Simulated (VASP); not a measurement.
# Be5Pd (F-43m) in VASP: a series of runs

Runs on Be5Pd. Level: PBE+D3(BJ). Tasks: single point, relaxation of cell and atoms.

Program: VASP 6.6.1. These are calculated values, not measurements. Logs are shortened: lines on timing, memory, paths and dates and some standing lists are left out, and cuts for length are marked.

## (1) The structure

The structure is cubic, space group F-43m (No. 216). Conventional cell: a = 5.886 Å, b = 5.886 Å, c = 5.886 Å, α = 90.00°, β = 90.00°, γ = 90.00°. Be (site symmetry -43m) is surrounded by 12 Be at 2.44 Å and 4 Pd at 2.55 Å. Around Be (site symmetry 3m) lie 6 Be at 2.08 to 2.09 Å. Pd (site symmetry -43m) is surrounded by 16 Be at 2.44 to 2.55 Å.

The cell comes from a database or a generator and needn't be the stable form of this composition.

## (2) Single point, PBE+D3(BJ)

INCAR reads:

```
PREC = Accurate ; ENCUT = 520
EDIFF = 1E-6 ; ISMEAR = 0
SIGMA = 0.1 ; LREAL = False
LASPH = True ; NELM = 100
ALGO = Normal ; ISIF = 2
LWAVE = False ; LCHARG = False
GGA = PE ; IVDW = 12
NBANDS = 19
```

KPOINTS reads:

```
regular mesh
0
Gamma
  12 12 12
```

POSCAR reads:

```
Be5Pd
1.0
    0.0000000000      2.9427985581      2.9427985581
    2.9427985581      0.0000000000      2.9427985581
    2.9427985581      2.9427985581      0.0000000000
Be Pd
5 1
Direct
    0.2500000000      0.2500000000      0.2500000000
    0.6246913818      0.6246913818      0.6246913818
    0.1259258547      0.6246913818      0.6246913818
    0.6246913818      0.1259258547      0.6246913818
    0.6246913818      0.6246913818      0.1259258547
    0.0000000000      0.0000000000      0.0000000000
```

Potentials or basis: VASP PAW PBE potentials, release 64 (Be, Pd).

Run with:

```bash
cat potpaw_PBE.64/Be/POTCAR potpaw_PBE.64/Pd/POTCAR > POTCAR
mpirun -np 1 vasp_std > vasp.out
```

OUTCAR:

```text
PREC = Accurate
   ENCUT = 520
   EDIFF = 1E-6
   ISMEAR = 0
   LREAL = False
   LASPH = True
   NELM = 100
   ISIF = 2
   GGA = PE
   IVDW = 12
 IVDW          = 12

 ion  position               nearest neighbor table
   1  0.250  0.250  0.250-   6 2.55   6 2.55   6 2.55   6 2.55
   2  0.625  0.625  0.625-   3 2.08   4 2.08   5 2.08   3 2.09   4 2.09   5 2.09   6 2.44   6 2.44
                             6 2.44
   3  0.126  0.625  0.625-   2 2.08   4 2.08   5 2.08   4 2.09   5 2.09   2 2.09   6 2.44   6 2.44
                             6 2.44
   4  0.625  0.126  0.625-   2 2.08   3 2.08   5 2.08   3 2.09   5 2.09   2 2.09   6 2.44   6 2.44
                             6 2.44
   5  0.625  0.625  0.126-   2 2.08   3 2.08   4 2.08   4 2.09   3 2.09   2 2.09   6 2.44   6 2.44
                             6 2.44
   6  0.000  0.000  0.000-   3 2.44   4 2.44   5 2.44   2 2.44   2 2.44   2 2.44   5 2.44   3 2.44
                             4 2.44   4 2.44   3 2.44   5 2.44   1 2.55   1 2.55   1 2.55   1 2.55

  LATTYP: Found a face centered cubic cell.
 ALAT       =     5.8855971162

  Lattice vectors:

 A1 = (   0.0000000000,   2.9427985581,   2.9427985581)
 A2 = (   2.9427985581,   0.0000000000,   2.9427985581)
 A3 = (   2.9427985581,   2.9427985581,   0.0000000000)

Analysis of symmetry for initial positions (statically):
=====================================================================
 Subroutine PRICEL returns:
 Original cell was already a primitive cell.

 Routine SETGRP: Setting up the symmetry group for a
 face centered cubic supercell.

 Subroutine GETGRP returns: Found 24 space group operations
 (whereof 24 operations were pure point group operations)
 out of a pool of 48 trial point group operations.

The static configuration has the point symmetry T_d .

Analysis of symmetry for dynamics (positions and initial velocities):
=====================================================================
 Subroutine PRICEL returns:
 Original cell was already a primitive cell.

 Routine SETGRP: Setting up the symmetry group for a
 face centered cubic supercell.

 Subroutine GETGRP returns: Found 24 space group operations
 (whereof 24 operations were pure point group operations)
 out of a pool of 48 trial point group operations.

The dynamic configuration has the point symmetry T_d .

 Subroutine INISYM returns: Found 24 space group operations
 (whereof 24 operations are pure point group operations),
 and found     1 'primitive' translations

[... 108 lines left out ...]
   ISIF   =      2    stress and relaxation
   ISYM   =      2    0-nonsym 1-usesym 2-fastsym
   POTIM  = 0.5000    time-step for ionic-motion
   TEBEG  =    0.0;   TEEND  =   0.0 temperature during run
   PSTRESS=    0.0 pullay stress
   NELECT =      20.0000    total number of electrons
   NUPDOWN=      -1.0000    fix difference up-down
   EMIN   =  10.00;   EMAX   =-10.00  energy-range for DOS
   EFERMI =   0.00;   METHOD = LEGACY
   ISMEAR =     0;   SIGMA  =   0.10  broadening in eV -4-tet -1-fermi 0-gaus
   EFERMI_NEDOS =   21; number of points for ismear=-14 and -15
   IALGO  =     38    algorithm
   IMIX   =      4    mixing-type and parameters
     AMIX     =   0.40;   BMIX     =  1.00
     AMIX_MAG =   1.60;   BMIX_MAG =  1.00
  volume/ion in A,a.u.               =       8.49        57.33
  Fermi-wavevector in a.u.,A,eV,Ry     =   1.198526  2.264887 19.544302  1.436466
  Thomas-Fermi vector in A             =   2.334413
   LORBIT       =      0    0 simple, 1 ext, 2 COOP (PROOUT), +10 PAW based schemes
   GGA     = PE    functional components
   LHFCALC =     F    Hartree Fock is set to
   AEXX    =    0.0000 exact exchange contribution
   IVDW    =    12    specifies the selected vdW correction
   LEPSILON=     F    determine dielectric tensor
   LRPA    =     F    only Hartree local field effects (RPA)
 non-spin polarized calculation
 Gauss-broadening in eV      SIGMA  =   0.10
  energy-cutoff  :      520.00
  volume of cell :       50.97
 maximum number of plane-waves:      1391
   NGX = 15   NGY = 15   NGZ = 15

 number of electron      20.0000004 magnetization

 Free energy of the ion-electron system (eV)
  ---------------------------------------------------
  ext. energy  EPLUGINS =         0.00000000
  ---------------------------------------------------
  free energy    TOTEN  =       -25.84926959 eV

  energy without entropy =      -25.84553622  energy(sigma->0) =      -25.84740290

 E-fermi :   8.5089     XC(G=0): -11.5748

 val. band max:        8.4086111872   @ k =   0.1667   0.0833   0.0000
 cond. band min:       8.5188828918   @ k =   0.2500   0.1667   0.0833
 fundamental gap:      0.1102717046
 Fermi energy:         8.5088812834

 k-point     1 :       0.0000    0.0000    0.0000
  band No.  band energies     occupation
      1      -2.2133      2.00000
      2       2.8469      2.00000
      3       2.8469      2.00000
      4       2.8469      2.00000
      5       3.5635      2.00000
      6       3.5635      2.00000
[... 505 lines left out ...]
      6       4.0765      2.00000
[... 11 lines left out ...]
     18      18.0523      0.00000
     19      19.1955      0.00000

 [... further k-points ...]

------------------------ aborting loop because EDIFF is reached ----------------------------------------

 Edisp (eV)   -2.60988

 E8    (eV) :    -0.9754

  FORCE on cell =-STRESS in cart. coord.  units (eV):
  Direction    XX          YY          ZZ          XY          YZ          ZX
  --------------------------------------------------------------------------------------
  -------------------------------------------------------------------------------------
  Total       0.02900     0.02900     0.02900    -0.00000     0.00000    -0.00000
  in kB       0.91165     0.91165     0.91165    -0.00000     0.00000    -0.00000
  external pressure =        0.91 kB  Pullay stress =        0.00 kB

 VOLUME and BASIS-vectors are now :
 -----------------------------------------------------------------------------
  energy-cutoff  :      520.00
  volume of cell :       50.97
      direct lattice vectors                 reciprocal lattice vectors
     0.000000000  2.942798558  2.942798558    -0.169906295  0.169906295  0.169906295
     2.942798558  0.000000000  2.942798558     0.169906295 -0.169906295  0.169906295
     2.942798558  2.942798558  0.000000000     0.169906295  0.169906295 -0.169906295

 POSITION                                       TOTAL-FORCE (eV/Angst)
 -----------------------------------------------------------------------------------
      1.47140      1.47140      1.47140         0.000000      0.000000      0.000000
      3.67668      3.67668      3.67668         0.000301      0.000301      0.000301
      3.67668      2.20892      2.20892         0.000301     -0.000301     -0.000301
      2.20892      3.67668      2.20892        -0.000301      0.000301     -0.000301
      2.20892      2.20892      3.67668        -0.000301     -0.000301      0.000301
      0.00000      0.00000      0.00000         0.000000      0.000000      0.000000
 -----------------------------------------------------------------------------------
    total drift:                               -0.000000     -0.000000      0.000000

  FREE ENERGIE OF THE ION-ELECTRON SYSTEM (eV)
  ---------------------------------------------------
  free  energy   TOTEN  =       -28.4591495364 eV

  energy  without entropy=      -28.4554161693  energy(sigma->0) =      -28.45728285
```

OSZICAR:

```text
N       E                     dE             d eps       ncg     rms          rms(c)
DAV:   1     0.593830425541E+02    0.59383E+02   -0.86058E+03  2736   0.932E+02
DAV:   2    -0.273105616797E+02   -0.86694E+02   -0.81834E+02  3025   0.201E+02
DAV:   3    -0.302210383369E+02   -0.29105E+01   -0.28733E+01  3783   0.363E+01
DAV:   4    -0.302485836637E+02   -0.27545E-01   -0.27521E-01  3320   0.382E+00
DAV:   5    -0.302490722234E+02   -0.48856E-03   -0.48851E-03  3533   0.504E-01    0.168E+01
DAV:   6    -0.282491792751E+02    0.19999E+01   -0.35216E+01  2826   0.549E+01    0.143E+01
DAV:   7    -0.259297186045E+02    0.23195E+01   -0.56002E+00  2841   0.287E+01    0.162E+00
DAV:   8    -0.258734687183E+02    0.56250E-01   -0.35963E-01  3274   0.486E+00    0.126E+00
DAV:   9    -0.258511305805E+02    0.22338E-01   -0.21442E-02  3413   0.153E+00    0.354E-01
DAV:  10    -0.258493065928E+02    0.18240E-02   -0.19317E-03  3132   0.396E-01    0.991E-02
DAV:  11    -0.258492692631E+02    0.37330E-04   -0.11044E-04  3506   0.881E-02    0.206E-02
DAV:  12    -0.258492709020E+02   -0.16389E-05   -0.77873E-06  3217   0.224E-02    0.129E-02
DAV:  13    -0.258492696553E+02    0.12467E-05   -0.24527E-06  2571   0.179E-02    0.324E-03
DAV:  14    -0.258492695869E+02    0.68364E-07   -0.45003E-07  1701   0.594E-03
   1 F= -.28459150E+02 E0= -.28457283E+02  d E =-.373337E-02
```

Wall time 23 s (1 thread of Intel Xeon 6975P-C (Granite Rapids), shared host); peak memory 0.22 GiB.

What came out:

```yaml
Free_energy: -28.4591 eV
Pressure: 0.1 GPa
Band_gap_on_the_k_mesh: none (metal or under the smearing width)
Dispersion_energy_per_atom: -0.435 eV
```

Levels at points of the mesh, in eV from the Fermi level:
```csv
k point,band 7,band 8,band 9,band 10,band 11,band 12,band 13,band 14
"(0.00, 0.00, 0.00)",-3.79,-0.15,-0.15,-0.15,3.32,3.32,3.32,3.36
"(0.50, 0.00, 0.00)",-4.36,-2.85,-1.50,-1.50,2.17,2.17,3.79,5.99
"(0.50, 0.50, 0.00)",-4.17,-3.90,-3.90,-2.03,-0.19,5.64,6.49,6.49
```

Caveat: pairwise dispersion overbinds metals, which lowers pressure and volume.

## (3) Relaxation of cell and atoms, PBE+D3(BJ)

This run uses another cell than the first one, of 8.89 Å³/atom, 1.047 times its volume.

INCAR reads:

```
SYSTEM = Be5Pd
ALGO = Fast
EDIFF = 1E-6
EDIFFG = -0.02
ENCUT = 600
GGA = PE
IBRION = 2
ISIF = 3
ISMEAR = 0
IVDW = 12
LASPH = .True.
LCHARG = .False.
LREAL = .False.
LWAVE = .False.
NELM = 100
NSW = 70
PREC = Accurate
SIGMA = 0.1
```

KPOINTS reads:

```
k-points
0
Gamma
  12 12 12
  0 0 0
```

POSCAR reads:

```
Be5Pd
1.0
    0.0000000000      2.9879170000      2.9879170000
    2.9879170000      0.0000000000      2.9879170000
    2.9879170000      2.9879170000      0.0000000000
Be Pd
5 1
Direct
    0.2500000000      0.2500000000      0.2500000000
    0.6246140000      0.6246140000      0.6246140000
    0.1261570000      0.6246140000      0.6246140000
    0.6246140000      0.1261570000      0.6246140000
    0.6246140000      0.6246140000      0.1261570000
    0.0000000000      0.0000000000      0.0000000000
```

Potentials or basis: VASP PAW PBE potentials, release 64 (Be, Pd).

Run with:

```bash
cat potpaw_PBE.64/Be/POTCAR potpaw_PBE.64/Pd/POTCAR > POTCAR
mpirun -np 1 vasp_std > vasp.out
```

OUTCAR:

```text
SYSTEM = Be5Pd
   EDIFF = 1E-6
   EDIFFG = -0.02
   ENCUT = 600
   GGA = PE
   IBRION = 2
   ISIF = 3
   ISMEAR = 0
   IVDW = 12
   LASPH = .True.
   LREAL = .False.
   NELM = 100
   NSW = 70
   PREC = Accurate
 IVDW          = 12

 ion  position               nearest neighbor table
   1  0.250  0.250  0.250-   6 2.59   6 2.59   6 2.59   6 2.59
   2  0.625  0.625  0.625-   3 2.11   4 2.11   5 2.11   3 2.12   4 2.12   5 2.12   6 2.48   6 2.48
                             6 2.48
   3  0.126  0.625  0.625-   2 2.11   4 2.11   5 2.11   4 2.12   5 2.12   2 2.12   6 2.48   6 2.48
                             6 2.48
   4  0.625  0.126  0.625-   2 2.11   3 2.11   5 2.11   3 2.12   5 2.12   2 2.12   6 2.48   6 2.48
                             6 2.48
   5  0.625  0.625  0.126-   2 2.11   3 2.11   4 2.11   4 2.12   3 2.12   2 2.12   6 2.48   6 2.48
                             6 2.48
   6  0.000  0.000  0.000-   4 2.48   3 2.48   3 2.48   4 2.48   5 2.48   5 2.48   2 2.48   2 2.48
                             2 2.48   3 2.48   4 2.48   5 2.48   1 2.59   1 2.59   1 2.59   1 2.59

  LATTYP: Found a face centered cubic cell.
 ALAT       =     5.9758340000

  Lattice vectors:

[... 378 lines left out ...]

 val. band max:        8.3934636748   @ k =   0.1667   0.0833   0.0000
 cond. band min:       8.5040773590   @ k =   0.2500   0.1667   0.0833
 fundamental gap:      0.1106136842
 Fermi energy:         8.4931776268

 k-point     1 :       0.0000    0.0000    0.0000
  band No.  band energies     occupation
      1      -2.2201      2.00000
      2       2.8399      2.00000
      3       2.8399      2.00000
      4       2.8399      2.00000
      5       3.5552      2.00000
      6       3.5552      2.00000
      7       4.7122      2.00000
      8       8.3483      1.95952
      9       8.3483      1.95952
     10       8.3483      1.95952
     11      11.8119      0.00000
     12      11.8119      0.00000
     13      11.8119      0.00000
     14      11.8460      0.00000
[... 377 lines left out ...]
      1       0.1784      2.00000
      2       0.7214      2.00000
      3       2.4840      2.00000
      4       3.0891      2.00000
      5       3.9185      2.00000
      6       4.0673      2.00000
      7       4.3308      2.00000
      8       5.8169      2.00000
      9       6.2531      2.00000
     10       6.7645      2.00000
     11      10.8696      0.00000
     12      10.9982      0.00000
     13      12.5621      0.00000
     14      13.9932      0.00000

 [... further k-points ...]

------------------------ aborting loop because EDIFF is reached ----------------------------------------

 Edisp (eV)   -2.60625

 E8    (eV) :    -0.9740
[... 29 lines left out ...]
  FREE ENERGIE OF THE ION-ELECTRON SYSTEM (eV)
  ---------------------------------------------------
  free  energy   TOTEN  =       -28.4597309957 eV

  energy  without entropy=      -28.4559932500  energy(sigma->0) =      -28.45786212

 reached required accuracy - stopping structural energy minimisation
```

CONTCAR:

```text
Be5Pd
   1.00000000000000
     0.0000000000000000    2.9441218411107619    2.9441218411107619
     2.9441218411107619    0.0000000000000000    2.9441218411107619
     2.9441218411107619    2.9441218411107619    0.0000000000000000
  Be              Pd
     5     1
Direct
     0.2500000000000000    0.2500000000000000    0.2500000000000000
     0.6246721248237564    0.6246721248237564    0.6246721248237564
     0.1259826255287329    0.6246721248237564    0.6246721248237564
     0.6246721248237564    0.1259826255287329    0.6246721248237564
     0.6246721248237564    0.6246721248237564    0.1259826255287329
     1.0000000000000000    0.0000000000000000    0.0000000000000000

  0.00000000E+00  0.00000000E+00  0.00000000E+00
  0.00000000E+00  0.00000000E+00  0.00000000E+00
  0.00000000E+00  0.00000000E+00  0.00000000E+00
  0.00000000E+00  0.00000000E+00  0.00000000E+00
  0.00000000E+00  0.00000000E+00  0.00000000E+00
  0.00000000E+00  0.00000000E+00  0.00000000E+00
```

Run time: 90 s. Hardware: 1 thread of Intel Xeon 6975P-C (Granite Rapids), shared host; peak memory 0.26 GiB.

What came out:

```yaml
Free_energy: -28.4597 eV
Relaxed_volume: 8.51 Å³/atom
Relaxed_cell: a = 4.164 Å, b = 4.164 Å, c = 4.164 Å, α = 60.00°, β = 60.00°, γ = 60.00°
Space_group_after_relaxing_to_0.05_Å: F-43m (No. 216)
Energy_gained_by_relaxing: 8.5 meV/atom
Ionic_steps: 5
Pressure_after_relaxing: -0.1 GPa
Largest_force_after_relaxing: 0.007 eV/Å
Band_gap_on_the_k_mesh: none (metal or under the smearing width)
Dispersion_energy_per_atom: -0.434 eV
```

Forces in eV/Å, atoms in the order of the input:
```
Be   0.000  0.000  0.000
Be   0.004  0.004  0.004
Be   0.004 -0.004 -0.004
Be  -0.004  0.004 -0.004
Be  -0.004 -0.004  0.004
Pd   0.000  0.000  0.000
```

The path:
```csv
step,energy change (eV),largest force (eV/Å),pressure (GPa),volume (Å³)
1,0.0000,0.0434,-6.70,53.35
2,-0.0489,0.0397,1.54,50.53
3,-0.0512,0.0244,-0.01,51.00
4,-0.0512,0.0226,-0.12,51.05
5,-0.0512,0.0066,-0.12,51.04
```

Final structure:
```
Be Pd
1.0
     0.00000    2.94412    2.94412
     2.94412    0.00000    2.94412
     2.94412    2.94412    0.00000
Be Pd
5 1
Direct
  0.25000 0.25000 0.25000
  0.62467 0.62467 0.62467
  0.12598 0.62467 0.62467
  0.62467 0.12598 0.62467
  0.62467 0.62467 0.12598
  0.00000 0.00000 0.00000
```

Caveat: pairwise dispersion overbinds metals, which lowers pressure and volume.
